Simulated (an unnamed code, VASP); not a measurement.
# Fe (Iron-alpha): VASP beside the unnamed code, part 2 of 2

Aim: how closely do two programs agree when they are given the same cell, functional and k mesh? The cell is taken from a series of VASP runs on this material, whose earlier steps may have relaxed, scaled or displaced it; both programs get it as it stands.

VASP 6.6.1 and the unnamed code.

So far: Starting point; VASP: relaxation of cell and atoms, PBEsol.

**3. The unnamed code: relaxation of cell and atoms, PBEsol**

Level of this step: the unnamed code beside VASP: Kohn-Sham DFT, plane waves, PBEsol (unnamed code).

The unnamed code runs on its default PAW (the set named soft_2) files.

The same cell, functional, mesh and smearing now go to the unnamed code, which takes its cutoff from its data sets.

input.yaml

```yaml
crystal:
  lattice:
    - [-1.3912983545, 1.3912983545, 1.3912983545]
    - [1.3912983545, -1.3912983545, 1.3912983545]
    - [1.3912983545, 1.3912983545, -1.3912983545]
  atoms:
    - { symbol: Fe, position: [0.0, 0.0, 0.0], spin: 2.24 }
hamiltonian:
  xc: pbesol
  pseudopotentials: { kind: paw }
magnetization:
  spin_polarized: true
kpoints:
  mp_grid: { grid: [13, 13, 13] }
scf:
  occupations: { method: methfessel_paxton, width: 0.2 }
relax:
  f_tol: 0.01
  max_steps: 60
  cell: { stress_tol: 0.05 }
output:
  forces: true
  stress: true
```

Command:

```console
dft run input.yaml --threads 4 --pin off --max-ram 9216MiB --backend cpu --events-out ev --progress --plain --runs-dir out
```

Numbers of over 12 decimals in the logs are rounded to 6 here.

What it wrote:

```text
Engine: dft, aarch64-unknown-linux-gnu
Pseudopotentials: kind: paw
Pseudopotential: Fe, paw, valence charge 16, recommended cutoff 420 eV (normal), Fe.paw
Functional definition: PBEsol
  exchange = pbesol_x
  correlation = pbesol_c
Crystal: 1 atoms, lattice volume = 10.773 Å³
Basis set: ecut = 420 eV, 201 PW (Γ), exchange–correlation on 36×36×36 points (8 copies of the dense FFT grid, shifted against one another)
Bands: 14, of which v1, the nominal top of the filled ones, is band 8 counted from 1 (7 counted from 0)
Symmetry: 48 space group operations
Space group: Im-3m (ITA 229), of the structure as read, at distance tolerance 2.2e-5 Å
Magnetic group: BNS 229.140 (UNI 1642), of the structure as read, at distance tolerance 2.2e-5 Å
k-points: 84 of 2197
Non-local potential: Fe, projectors of the file, l = 0: 3, l = 1: 2, l = 2: 3, l = 3: 1
PAW form: soft (Blöchl's): semilocal exchange-correlation on the pseudo side does not see the compensation charge
PAW frozen core: Fe, regenerated for the run's functional, and the local potential with it (the file was generated under x = pbe(κ = 0.804, μ = 0.219515), c = pbe(β = 0.066725))
PAW one-centre angular grid: Fe, 590 points (default); XC on 64 Gauss nodes
Initial density: superposition of atomic densities (chi_scale 0.1, normalization cell)
Starting moments: Σ|m| = 2.24 μB on 1 of 1 site
Initial wavefunctions: pseudopotential atomic-orbital guess
Functional: x = pbesol(κ = 0.804, μ = 0.123457), c = pbesol(β = 0.046)
SCF iter   1: F=—  HF=-4449.104250 eV  |F-HF|=—  |Δ(HF+E_count)|=         —  Δρ=1.04e-1 (↑8.17e-2 ↓1.04e-1)  dr2=2.25e0  dr2_m=7.35e-2  M=2.030 μB ∫|m|=2.053 μB  β_m=0.30  ethr=3.10e-3  ⟨swp⟩=4.8  Hψ=11118  notcnv=0
Mixer restart at iter 1: flushing history
preconditioner: auto → none  [metal: Δε(μ)=0.032 eV  Ē_g=15.005 eV  σ=0.200 eV  W_gap=0.09  n_scr=0 (ndim 8)  ℏωp=32.0 eV  f_vac=0.000  D(μ)=0.83/eV (n_scr^D=12)]
SCF iter   2: F=—  HF=-4448.166101 eV  |F-HF|=—  |Δ(HF+E_count)|=   9.38e-1  Δρ=3.99e-2 (↑3.99e-2 ↓2.46e-2)  dr2=3.25e-2  dr2_m=8.97e-2  M=2.091 μB ∫|m|=2.136 μB  β_m=0.29  ethr=3.10e-3  ⟨swp⟩=3.3  Hψ=5926  notcnv=0  defer=187
SCF iter   3: F=—  HF=-4448.417932 eV  |F-HF|=—  |Δ(HF+E_count)|=         —  Δρ=2.39e-2 (↑2.39e-2 ↓2.18e-2)  dr2=4.01e-3  dr2_m=4.83e-2  M=2.082 μB ∫|m|=2.135 μB  β_m=0.29  ethr=2.03e-4  ⟨swp⟩=2.4  Hψ=4710  notcnv=0  defer=188
Mixer restart at iter 3: flushing history
SCF iter   4: F=—  HF=-4448.588321 eV  |F-HF|=—  |Δ(HF+E_count)|=   1.70e-1  Δρ=1.77e-2 (↑1.77e-2 ↓1.55e-2)  dr2=3.47e-3  dr2_m=2.54e-2  M=2.076 μB ∫|m|=2.135 μB  β_m=0.62  ethr=2.51e-5  ⟨swp⟩=2.0  Hψ=4166  notcnv=0  defer=186
SCF iter   5: F=—  HF=-4448.847175 eV  |F-HF|=—  |Δ(HF+E_count)|=   2.59e-1  Δρ=3.91e-3 (↑3.91e-3 ↓1.85e-3)  dr2=1.88e-3  dr2_m=3.87e-4  M=2.063 μB ∫|m|=2.141 μB  β_m=0.81  ethr=2.17e-5  ⟨swp⟩=2.1  Hψ=4561  notcnv=0  defer=185
SCF iter   6: F=—  HF=-4448.857602 eV  |F-HF|=—  |Δ(HF+E_count)|=   1.04e-2  Δρ=2.81e-3 (↑2.81e-3 ↓9.80e-4)  dr2=9.30e-4  dr2_m=9.44e-5  M=2.056 μB ∫|m|=2.140 μB  β_m=0.61  ethr=1.17e-5  ⟨swp⟩=2.5  Hψ=4293  notcnv=0  defer=165
SCF iter   7: F=—  HF=-4448.857447 eV  |F-HF|=—  |Δ(HF+E_count)|=   1.55e-4  Δρ=1.22e-3 (↑1.22e-3 ↓4.22e-4)  dr2=1.97e-4  dr2_m=1.65e-5  M=2.061 μB ∫|m|=2.144 μB  β_m=0.49  ethr=5.81e-6  ⟨swp⟩=2.6  Hψ=3562  notcnv=0  defer=170
SCF iter   8: F=—  HF=-4448.847997 eV  |F-HF|=—  |Δ(HF+E_count)|=         —  Δρ=8.56e-4 (↑3.86e-4 ↓8.56e-4)  dr2=8.13e-5  dr2_m=1.80e-5  M=2.055 μB ∫|m|=2.140 μB  β_m=0.49  ethr=1.23e-6  ⟨swp⟩=1.0  Hψ=2393  notcnv=0  defer=170
Mixer restart at iter 8: flushing history
iteration 8: the input's own smearing fills from here on; a Gaussian of 0.2 eV has filled iterations ahead of it
SCF iter   9: F=—  HF=-4448.848006 eV  |F-HF|=—  |Δ(HF+E_count)|=   9.12e-6  S|Δr|=    0.00e0  Δρ=1.07e-3 (↑1.07e-3 ↓2.47e-4)  dr2=7.62e-5  dr2_m=2.91e-5  M=2.053 μB ∫|m|=2.138 μB  β_m=0.49  ethr=5.08e-7  ⟨swp⟩=2.5  Hψ=3353  notcnv=0  defer=170
SCF iter  10: F=—  HF=-4448.847991 eV  |F-HF|=—  |Δ(HF+E_count)|=   1.50e-5  S|Δr|=    0.00e0  Δρ=4.06e-4 (↑4.06e-4 ↓2.24e-4)  dr2=2.17e-6  dr2_m=9.55e-6  M=2.053 μB ∫|m|=2.138 μB  β_m=0.75  ethr=4.77e-7  ⟨swp⟩=2.2  Hψ=2753  notcnv=0  defer=169
SCF iter  11: F=—  HF=-4448.847994 eV  |F-HF|=—  |Δ(HF+E_count)|=   2.86e-6  S|Δr|=    0.00e0  Δρ=1.70e-4 (↑1.70e-4 ↓5.88e-5)  dr2=8.88e-7  dr2_m=1.21e-6  M=2.052 μB ∫|m|=2.137 μB  β_m=0.79  ethr=1.36e-8  ⟨swp⟩=1.9  Hψ=2790  notcnv=0  defer=169
SCF iter  12: F=—  HF=-4448.847994 eV  |F-HF|=—  |Δ(HF+E_count)|=   6.62e-8  S|Δr|=    0.00e0  Δρ=2.33e-5 (↑2.33e-5 ↓1.11e-5)  dr2=9.33e-9  dr2_m=2.87e-8  M=2.052 μB ∫|m|=2.137 μB  β_m=0.89  ethr=6.25e-10  ⟨swp⟩=2.3  Hψ=8085  notcnv=0
SCF iter  13: F=-4448.847994 eV  HF=-4448.847994 eV  |F-HF|=3.71e-10  |Δ(HF+E_count)|=   4.55e-9  S|Δr|=    0.00e0  Δρ=3.35e-6 (↑3.35e-6 ↓7.68e-7)  dr2=4.11e-10  dr2_m=3.88e-10  M=2.052 μB ∫|m|=2.137 μB  ethr=5.83e-11  ⟨swp⟩=3.0  Hψ=5753  notcnv=0
SCF 1 converged in 13 iterations: F = -4448.847994 eV  dr2 = 4.11e-10
  greatest PAW one-centre occupation: 1.002 electrons in one spin orbital (limit 2), on the Fe atom at site 0 (counted from 0), in its partial waves of l = 1
relax step   1: F+E_penalty+E_count = -4448.84799390 eV  Δ(F+E_penalty+E_count) = +0.000e0 eV  max|allowed force component| = 0.000e0 eV/Å  Δτ_max = 0.0000 Å  P = +0.354 GPa  Ω = 10.773 Å³  (13 SCF iters, dr2 threshold 1.00e-7 eV, accepted)
[...]
relax step   2: F+E_penalty+E_count = -4448.84800198 eV  Δ(F+E_penalty+E_count) = -8.082e-6 eV  max|allowed force component| = 0.000e0 eV/Å  Δτ_max = 0.0000 Å  P = +0.155 GPa  Ω = 10.782 Å³  energy of the carried Pulay correction = -6.581e-6 eV  (5 SCF iters, dr2 threshold 1.00e-7 eV, accepted)
[...]
relax step   3: F+E_penalty+E_count = -4448.84800033 eV  Δ(F+E_penalty+E_count) = +1.645e-6 eV  max|allowed force component| = 0.000e0 eV/Å  Δτ_max = 0.0000 Å  P = -0.001 GPa  Ω = 10.789 Å³  energy of the carried Pulay correction = -1.168e-5 eV  (4 SCF iters, dr2 threshold 5.98e-8 eV, accepted)
[...]
relax step   4: F+E_penalty+E_count = -4448.84802359 eV  Δ(F+E_penalty+E_count) = -2.326e-5 eV  max|allowed force component| = 0.000e0 eV/Å  Δτ_max = 0.0000 Å  P = +0.001 GPa  Ω = 10.789 Å³  stress off target by 7.19e-4 GPa  SCF on the basis re-selected at this cell (its energy is not comparable with the rows above)  (5 SCF iters)
basis re-selected at this cell: Δ(F+E_penalty+E_count) = -2.326e-5 eV, ΔP = +0.002 GPa vs the last step (what re-selecting the basis moved, of the pressure what is left beyond the Pulay correction that the steps carried, after the strain that the cell walked since its last selection, with what the two solves' SCF thresholds leave and, on support functions, any second-order correction that the steps lacked; it is no measure of the basis error at this ecutwfc). This SCF's stress stands 7.19e-4 GPa from its target on what of the cell is left free (relax.cell.stress_tol is 5.00e-2 GPa) and its largest allowed force component is 0.00e0 eV/Å (relax.f_tol is 1.00e-2 eV/Å): [rest of the remark cut]
SCF converged after 5 iterations
Stability not checked: this state was not tested for a lower state beside it, because cold or Methfessel-Paxton smearing, or corrected tetrahedra, fill the levels in a way that the test cannot read (fill_not_monotonic; see scf.lower_state_search)
Magnetization: 2.0539 μB (9.0269 up, 6.9731 down)
Absolute magnetization: 2.1389 μB (∫|ρ↑−ρ↓|, with the PAW one-centre terms)
Spin contamination: 0.0272 ħ² per cell (⟨S²⟩ above its minimum at these occupations)
Per-site moments (μB) at R_I (Å): [(2.081582, 0.994546)]
Free energy (F): -4448.848024 eV
Harris-Foulkes:  -4448.848024 eV  (|F-HF|=9.09e-13)
Internal energy: -4448.845882 eV  (E = F + TS)
E sigma→0 (E₀):  -4448.847488 eV
Entropy (-TS):   -0.002141 eV (-2.141 meV/atom)
Fermi energy:    19.648469 eV
--- Per-component energies (eV) ---
  E_band       = -195.297372
  E_kinetic    = 352.365965
  E_local      = -1999.755621  (includes V_loc(G=0)·N_el)
  E_nonlocal   = 218.827494
  E_hartree    = 841.113767
  E_xc         = -117.785176
  E_vxc        = -152.319766  (∫ρ·V_xc dr)
  E_paw        = -1334.434932  (= ΣΔE_a)
  E_vpaw       = -296.643814  (= ΣTr[D̂ρ^β])
  E_aug_tail   = 0.000767  (compensation charges beyond the density's cutoff)
  E_ewald      = -2409.357347
  E_core_change = 0.179202  (= ΣΔE_core)
  E_smearing   = -0.002141  (= −TS)
  E_closure    = -0.000000  (closes the sum)
  Σ components = -4448.848024   (vs F -4448.848024, Δ=0.00e0)
--- Forces (eV/Å), atoms counted from 1 ---
  atom   1  Fe    -0.00000000     0.00000000    -0.00000000
  max |Σ_I F_I| component: 2.63e-31 eV/Å
--- Stress (GPa, compression-positive) ---
        0.000719       0.000000      -0.000000
       -0.000000       0.000719       0.000000
        0.000000       0.000000       0.000719
  P = ⅓ Tr σ = 0.0007 GPa (0.007 kbar)
--- Relaxed structure (3 steps of the walk, 3 accepted, 1 SCFs on fresh bases) ---
  F+E_penalty+E_count = -4448.84802359 eV   max|allowed force component| = 0.000e0 eV/Å   (the final SCF, on the basis selected at the relaxed cell)
  cell:  # Å, volume = 10.7890 Å³
    - [-1.392004, 1.392004, 1.392004]
    - [1.392004, -1.392004, 1.392004]
    - [1.392004, 1.392004, -1.392004]
  atoms:
    - { symbol: Fe, position: [0.0, 0.0, 0.0] }
```

Elapsed: 2.4 s, on 4 threads of Arm Neoverse V1, shared host; peak memory 0.29 GiB.

**4. Side by side**

Known differences besides the potentials themselves: both relaxations stop at a tolerance, which leaves soft axes loose, and VASP keeps its plane-wave basis; the data sets hold 16 valence electrons in the unnamed code (default PAW (the set named soft_2) files) and 8 in VASP; the cutoff is 420 eV in the unnamed code and 400 eV in VASP; the unnamed code makes its cores anew for this functional, VASP keeps those of its PBE data sets; the unnamed code adds a Pulay correction to the stress that steers its cell, VASP none; site moments are counted in spheres of each program's own size. Total energies have different zeros and are not compared.

Both answers:

| quantity | unnamed code | VASP | difference |
| --- | --- | --- | --- |
| volume (Å³) | 10.79 | 10.76 | +0.29 % |
| edge a after relaxation, in the typed setting (Å) | 2.411 | 2.409 | +0.10 % |
| total moment (μB) | 2.05 | 2.06 | -0.01 |
| moment on Fe1 (μB) | 2.08 | 2.04 | +0.04 |

The walks stopped with 0.00 GPa left in the unnamed code and 0.02 GPa in VASP; each walk ends within a tolerance, so the volume difference is uncertain by about these residues over the bulk modulus, most in soft cells.

**5. The unnamed code: zone-centre phonons, PBEsol**

Second derivatives magnify differences that forces hide, and they need a tight electronic threshold. The cell compared in this pair holds 10.76 Å³, against 10.77 Å³ for the pair before.

The cell is taken from a series of VASP runs on this material, whose earlier steps may have relaxed, scaled or displaced it; both programs get it as it stands.

input.yaml, the sections that differ from step 3:

```yaml
crystal:
  lattice:
    - [-1.3906505364, 1.3906505364, 1.3906505364]
    - [1.3906505364, -1.3906505364, 1.3906505364]
    - [1.3906505364, 1.3906505364, -1.3906505364]
  atoms:
    - { symbol: Fe, position: [0.0, 0.0, 0.0], spin: 2.041 }
kpoints:
  mp_grid: { grid: [19, 19, 19] }
phonons:
  method: dfpt
  qpoints: [[0, 0, 0]]
# hamiltonian, magnetization, scf: as in step 3
# relax: removed
# output: removed
```

What it wrote:

```text
[...]
Crystal: 1 atoms, lattice volume = 10.758 Å³
Basis set: ecut = 420 eV, 201 PW (Γ), exchange–correlation on 36×36×36 points (8 copies of the dense FFT grid, shifted against one another)
Bands: 14, of which v1, the nominal top of the filled ones, is band 8 counted from 1 (7 counted from 0)
Symmetry: 48 space group operations
[...]
k-points: 220 of 6859
[...]
ASR residual per site (eV/Å²): 1.58e-4
  Γ frequencies (cm⁻¹): 0.00 0.00 0.00
  non-analytic LO–TO correction: not included (Born effective charges unavailable; polar crystals: no LO–TO splitting at Γ)
--- Phonons (arbitrary-q DFPT): 1 explicit q-point ---
  q = [0, 0, 0] (of the zone-centre solve; hermiticity 2.22e-16, symmetrization 6.86e-16): -0.00 0.00 0.00
  sum rule: each row above includes the acoustic sum rule's correction from the zone centre's row sums; it moved no ω² by more than (0.88 cm⁻¹)²
[key lines of the parts left out:]
SCF converged after 5 iterations
Magnetization: 2.0910 μB (9.0455 up, 6.9545 down)
Free energy (F): -4448.845537 eV
Fermi energy:    19.704541 eV
```

The job ended after 12 s (4 threads; peak memory 0.67 GiB; 40 s of CPU time).

**6. VASP: zone-centre phonons, PBEsol**

The same cell, functional, mesh and smearing now go to VASP, with its own data sets and cutoff.

INCAR

```
SYSTEM = Fe
PREC = Accurate
ENCUT = 400
EDIFF = 1E-08
NELM = 100
ISMEAR = 1
SIGMA = 0.2
LREAL = .FALSE.
ALGO = Normal
GGA = PS
NBANDS = 12
ISPIN = 2
MAGMOM = 2.041
LASPH = .TRUE.
LMAXMIX = 4
LORBIT = 11
LWAVE = .FALSE.
LCHARG = .FALSE.
KPAR = 4
IBRION = 8
ISIF = 2
```

POSCAR

```
Fe
1.0
   -1.3906505364      1.3906505364      1.3906505364
    1.3906505364     -1.3906505364      1.3906505364
    1.3906505364      1.3906505364     -1.3906505364
Fe
1
Direct
    0.0000000000      0.0000000000      0.0000000000
```

KPOINTS

```
Automatic mesh
0
Gamma
19 19 19
0 0 0
```

Potentials, in the order of the species: Fe (PBE family, release 64).

Command:

```console
mpirun -np 4 vasp_std
```

What it wrote:

```text
[banner, memory and clock lines left out]
running    4 mpi-ranks, on    1 nodes
[...]
[... a notice as in an earlier step ...]

 LDA part: xc-table for (Slater+PW92), standard interpolation
 POSCAR, INCAR and KPOINTS ok, starting setup
[...]
entering main loop
       N       E                     dE             d eps       ncg     rms          rms(c)
DAV:   1     0.149008902627E+02    0.14901E+02   -0.33810E+03 11712   0.671E+02
DAV:   2    -0.958678478717E+01   -0.24488E+02   -0.22653E+02 11044   0.117E+02
DAV:   3    -0.101486860833E+02   -0.56190E+00   -0.55394E+00 12136   0.203E+01
DAV:   4    -0.101505194977E+02   -0.18334E-02   -0.18333E-02 11792   0.104E+00
[...]
DAV:  15    -0.891748630094E+01   -0.69887E-07   -0.25077E-09  6204   0.557E-04    0.292E-04
DAV:  16    -0.891748631696E+01   -0.16016E-07   -0.37302E-10  5636   0.181E-04    0.127E-04
DAV:  17    -0.891748631255E+01    0.44054E-08   -0.12962E-10  5584   0.821E-05
   1 F= -.89174863E+01 E0= -.89168199E+01  d E =-.199920E-02  mag=     2.1119
 Linear response reoptimize wavefunctions to high precision
DAV:   1    -0.891748631362E+01   -0.10697E-08   -0.18811E-11  5828   0.297E-05
DAV:   2    -0.891748631363E+01   -0.19327E-11   -0.84308E-13  5568   0.999E-06
 Linear response DOF=           1
 Linear response progress:
  Degree of freedom:   1/  1
       N       E                     dE             d eps       ncg     rms          rms(c)
RMM:   1    -0.152558783384E+00   -0.15256E+00   -0.74210E-02 34217   0.236E+00
RMM:   2    -0.153409114389E+00   -0.85033E-03   -0.18859E-03 44067   0.347E-01    0.700E-01
RMM:   3    -0.152141950585E+00    0.12672E-02   -0.48767E-03 45920   0.477E-01    0.320E-01
RMM:   4    -0.152112078775E+00    0.29872E-04   -0.53339E-04 47520   0.172E-01    0.833E-02
[...]
RMM:  13    -0.151762464033E+00   -0.26849E-07   -0.75313E-11 53685   0.130E-05    0.239E-06
RMM:  14    -0.151762480373E+00   -0.16340E-07   -0.74142E-11 49883   0.793E-06    0.620E-07
RMM:  15    -0.151762478807E+00    0.15662E-08   -0.74370E-11 45078   0.540E-06    0.132E-07
 first order change of Fermi-energy  -0.16671E-03
 force on displaced ion       1 direction 1 :  -0.049   0.000   0.000
 Linear response finished
```

From OUTCAR (step 6):

```text
  Total        0.0696270      0.0696270      0.0696270      0.0000000      0.0000000     -0.0000000
  in kB       10.3698867     10.3698867     10.3698867      0.0000000      0.0000000     -0.0000000
  external PRESSURE =      10.3698867 kB  Pullay stress =       0.0000000 kB

 POSITION                                       TOTAL-FORCE (eV/Angst)
 -----------------------------------------------------------------------------------
      0.00000      0.00000      0.00000         0.000000     -0.000000      0.000000
 -----------------------------------------------------------------------------------
    total drift:                                0.000000      0.000000     -0.000000

 magnetization (x)
# of ion       s       p       d       tot
------------------------------------------
    1       -0.013  -0.049   2.153   2.092

[... 1 part as in an earlier step ...]

[... 1 further part left out ...]
```

Energies printed during the response cycles are not total energies of the cell.

**7. Comparison**

Both answers:

| quantity | unnamed code | VASP | difference |
| --- | --- | --- | --- |
| total moment (μB) | 2.09 | 2.11 | -0.02 |
| moment on Fe1 (μB) | 2.12 | 2.09 | +0.02 |

Not compared: the zone-centre modes (VASP's acoustic modes lie far from zero).

**8. What the set-up changes**

Further runs change the set-up of one program: the unnamed code's method, potentials or start, or VASP's data sets, cutoff or form of LDA. The table gives the unnamed code less VASP for each quantity, since a change that brings one quantity closer may part another.

| run | total moment (μB) |
| --- | --- |
| as above | -0.021 |
| cores kept as stored | -0.021 |
| unnamed code's all-electron LAPW method | -0.026 |
| unnamed code's larger PAW set (cutoff 950 eV) | -0.024 |
| norm-conserving potentials (cutoff 1225 eV) | 0.055 |

Wall times of the further runs, in the table's order: the unnamed code 12 s, the unnamed code 40 s, the unnamed code 28 s and the unnamed code 29 s, on 4 threads of Arm Neoverse V1, shared host.

**9. Outcome**

```json
{
  "difference in volume (relaxation of cell and atoms, PBEsol)": "0.29 %",
  "difference in total moment (zone-centre phonons, PBEsol)": "-0.021 μB"
}
```

**Reading.** The difference in volume is 0.29 % (relaxation of cell and atoms, PBEsol), within the 1.2 % picked in this series as the mark of a large difference, as far as the stopping tolerances let one tell. Zone-centre phonons, PBEsol, norm-conserving potentials (cutoff 1225 eV): the difference in total moment goes from -0.021 to 0.055 μB. Such differences can come from data sets, numerical settings and the points named under the comparisons, not from the functional's error against experiment.

[Lines on the potential files, build, host, timing and source positions are cut from VASP's logs without a mark.]

[Logs are printed without paths, hosts, clocks, repeated set-up lines and the standing remarks that a program may print on its own settings, such as how far it seeks lower states.]

[Hosts, paths, dates, database ids (printed as entryN), source tags and the programs' standing remarks are cut or masked in the printed files.]
